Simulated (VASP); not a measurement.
A run of VASP 6.6.1:

The input INCAR:

```
PREC     = Accurate       # precision mode
ENCUT    = 520            # plane-wave cutoff, eV
EDIFF    = 1E-7           # SCF threshold, eV
ISMEAR   = -1             # smearing method
SIGMA    = 0.1            # smearing width, eV
LREAL    = False          # projectors in reciprocal space
LASPH    = True           # aspherical terms in the spheres
NELM     = 100            # most SCF steps
ALGO     = Normal         # electronic algorithm
ISIF     = 2              # what is computed and relaxed
LWAVE    = False          # write WAVECAR
LCHARG   = False          # write CHGCAR
ISPIN    = 2              # spin polarisation
MAGMOM   = 3 3 3 3 0 0 0 0 # initial moments
LORBIT   = 11             # projections on sites
LMAXMIX  = 6              # l up to which the mixer works
GGA      = RE             # functional
IVDW     = 13             # dispersion correction
LOPTICS  = True           # frequency-dependent dielectric function
NBANDS   = 52             # bands
NEDOS    = 1000           # points of the DOS
CSHIFT   = 0.05
```

Contents of ErAs.cif:

```cif
data_ErAs
_cell_length_a 5.73200000
_cell_length_b 5.73200000
_cell_length_c 5.73200000
_cell_angle_alpha 90.00000000
_cell_angle_beta 90.00000000
_cell_angle_gamma 90.00000000
_space_group_name_H-M_alt 'Fm-3m'
_space_group_name_Hall '-F 4 2 3'
_space_group_IT_number 225
loop_
_space_group_symop_operation_xyz
'x,y,z'
'-x,-y,-z'
'-y,x,z'
'y,-x,-z'
'-x,-y,z'
'x,y,-z'
'y,-x,z'
'-y,x,-z'
'x,-y,-z'
'-x,y,z'
'-y,-x,-z'
'y,x,z'
'-x,y,-z'
'x,-y,z'
'y,x,-z'
'-y,-x,z'
'z,x,y'
'-z,-x,-y'
'z,-y,x'
'-z,y,-x'
'z,-x,-y'
'-z,x,y'
'z,y,-x'
'-z,-y,x'
'-z,x,-y'
'z,-x,y'
'-z,-y,-x'
'z,y,x'
'-z,-x,y'
'z,x,-y'
'-z,y,x'
'z,-y,-x'
'y,z,x'
'-y,-z,-x'
'x,z,-y'
'-x,-z,y'
'-y,z,-x'
'y,-z,x'
'-x,z,y'
'x,-z,-y'
'-y,-z,x'
'y,z,-x'
'-x,-z,-y'
'x,z,y'
'y,-z,-x'
'-y,z,x'
'x,-z,y'
'-x,z,-y'
'x,y+1/2,z+1/2'
'-x,-y+1/2,-z+1/2'
'-y,x+1/2,z+1/2'
'y,-x+1/2,-z+1/2'
'-x,-y+1/2,z+1/2'
'x,y+1/2,-z+1/2'
'y,-x+1/2,z+1/2'
'-y,x+1/2,-z+1/2'
'x,-y+1/2,-z+1/2'
'-x,y+1/2,z+1/2'
'-y,-x+1/2,-z+1/2'
[... 41 lines left out ...]
'-x+1/2,-y,z+1/2'
'x+1/2,y,-z+1/2'
'y+1/2,-x,z+1/2'
'-y+1/2,x,-z+1/2'
'x+1/2,-y,-z+1/2'
'-x+1/2,y,z+1/2'
'-y+1/2,-x,-z+1/2'
'y+1/2,x,z+1/2'
'-x+1/2,y,-z+1/2'
'x+1/2,-y,z+1/2'
'y+1/2,x,-z+1/2'
'-y+1/2,-x,z+1/2'
'z+1/2,x,y+1/2'
'-z+1/2,-x,-y+1/2'
'z+1/2,-y,x+1/2'
'-z+1/2,y,-x+1/2'
'z+1/2,-x,-y+1/2'
'-z+1/2,x,y+1/2'
'z+1/2,y,-x+1/2'
'-z+1/2,-y,x+1/2'
'-z+1/2,x,-y+1/2'
'z+1/2,-x,y+1/2'
'-z+1/2,-y,-x+1/2'
'z+1/2,y,x+1/2'
'-z+1/2,-x,y+1/2'
'z+1/2,x,-y+1/2'
'-z+1/2,y,x+1/2'
'z+1/2,-y,-x+1/2'
'y+1/2,z,x+1/2'
'-y+1/2,-z,-x+1/2'
'x+1/2,z,-y+1/2'
'-x+1/2,-z,y+1/2'
'-y+1/2,z,-x+1/2'
'y+1/2,-z,x+1/2'
'-x+1/2,z,y+1/2'
'x+1/2,-z,-y+1/2'
'-y+1/2,-z,x+1/2'
'y+1/2,z,-x+1/2'
'-x+1/2,-z,-y+1/2'
'x+1/2,z,y+1/2'
'y+1/2,-z,-x+1/2'
'-y+1/2,z,x+1/2'
'x+1/2,-z,y+1/2'
'-x+1/2,z,-y+1/2'
'x+1/2,y+1/2,z'
'-x+1/2,-y+1/2,-z'
'-y+1/2,x+1/2,z'
'y+1/2,-x+1/2,-z'
'-x+1/2,-y+1/2,z'
'x+1/2,y+1/2,-z'
'y+1/2,-x+1/2,z'
'-y+1/2,x+1/2,-z'
'x+1/2,-y+1/2,-z'
'-x+1/2,y+1/2,z'
'-y+1/2,-x+1/2,-z'
'y+1/2,x+1/2,z'
'-x+1/2,y+1/2,-z'
'x+1/2,-y+1/2,z'
'y+1/2,x+1/2,-z'
'-y+1/2,-x+1/2,z'
'z+1/2,x+1/2,y'
'-z+1/2,-x+1/2,-y'
'z+1/2,-y+1/2,x'
'-z+1/2,y+1/2,-x'
'z+1/2,-x+1/2,-y'
'-z+1/2,x+1/2,y'
'z+1/2,y+1/2,-x'
'-z+1/2,-y+1/2,x'
'-z+1/2,x+1/2,-y'
'z+1/2,-x+1/2,y'
'-z+1/2,-y+1/2,-x'
'z+1/2,y+1/2,x'
'-z+1/2,-x+1/2,y'
'z+1/2,x+1/2,-y'
'-z+1/2,y+1/2,x'
'z+1/2,-y+1/2,-x'
'y+1/2,z+1/2,x'
'-y+1/2,-z+1/2,-x'
'x+1/2,z+1/2,-y'
'-x+1/2,-z+1/2,y'
'-y+1/2,z+1/2,-x'
'y+1/2,-z+1/2,x'
'-x+1/2,z+1/2,y'
'x+1/2,-z+1/2,-y'
'-y+1/2,-z+1/2,x'
'y+1/2,z+1/2,-x'
'-x+1/2,-z+1/2,-y'
'x+1/2,z+1/2,y'
'y+1/2,-z+1/2,-x'
'-y+1/2,z+1/2,x'
'x+1/2,-z+1/2,y'
'-x+1/2,z+1/2,-y'
loop_
_atom_site_label
_atom_site_type_symbol
_atom_site_symmetry_multiplicity
_atom_site_Wyckoff_symbol
_atom_site_fract_x
_atom_site_fract_y
_atom_site_fract_z
_atom_site_occupancy
Er1 Er 4 a 0.0000000000 0.0000000000 0.0000000000 1
As1 As 4 b 0.5000000000 0.0000000000 0.0000000000 1
```

The input KPOINTS:

```
regular mesh
0
Gamma
  5 5 5
```

The input POSCAR:

```
Er As
 1.0000000000000000
     5.7320000000000002    0.0000000000000000    0.0000000000000000
     0.0000000000000000    5.7320000000000002    0.0000000000000000
     0.0000000000000000    0.0000000000000000    5.7320000000000002
 Er  As 
   4   4
Cartesian
  0.0000000000000000  0.0000000000000000  0.0000000000000000
  0.0000000000000000  2.8660000000000001  2.8660000000000001
  2.8660000000000001  0.0000000000000000  2.8660000000000001
  2.8660000000000001  2.8660000000000001  0.0000000000000000
  2.8660000000000001  0.0000000000000000  0.0000000000000000
  0.0000000000000000  2.8660000000000001  0.0000000000000000
  0.0000000000000000  0.0000000000000000  2.8660000000000001
  2.8660000000000001  2.8660000000000001  2.8660000000000001
```

Potentials or basis: VASP PAW PBE potentials, release 64 (Er_3, As), 4f in core.

The run is started by

```console
$ ase convert -i cif -o vasp ErAs.cif POSCAR
$ cat potpaw_PBE.64/Er_3/POTCAR potpaw_PBE.64/As/POTCAR > POTCAR
$ mpirun -np 1 vasp_std > vasp.out
```

Hardware: 1 thread of Intel(R) Xeon(R) 6975P-C (Granite Rapids), with other jobs on the host.

**Question.** How long does it take, and how much memory?

**Answer.** Run time: 3.4 min on 1 thread of Intel(R) Xeon(R) 6975P-C (Granite Rapids), with other jobs on the host, peak memory 0.62 GiB. Counts: scf iterations 17, k points 10.
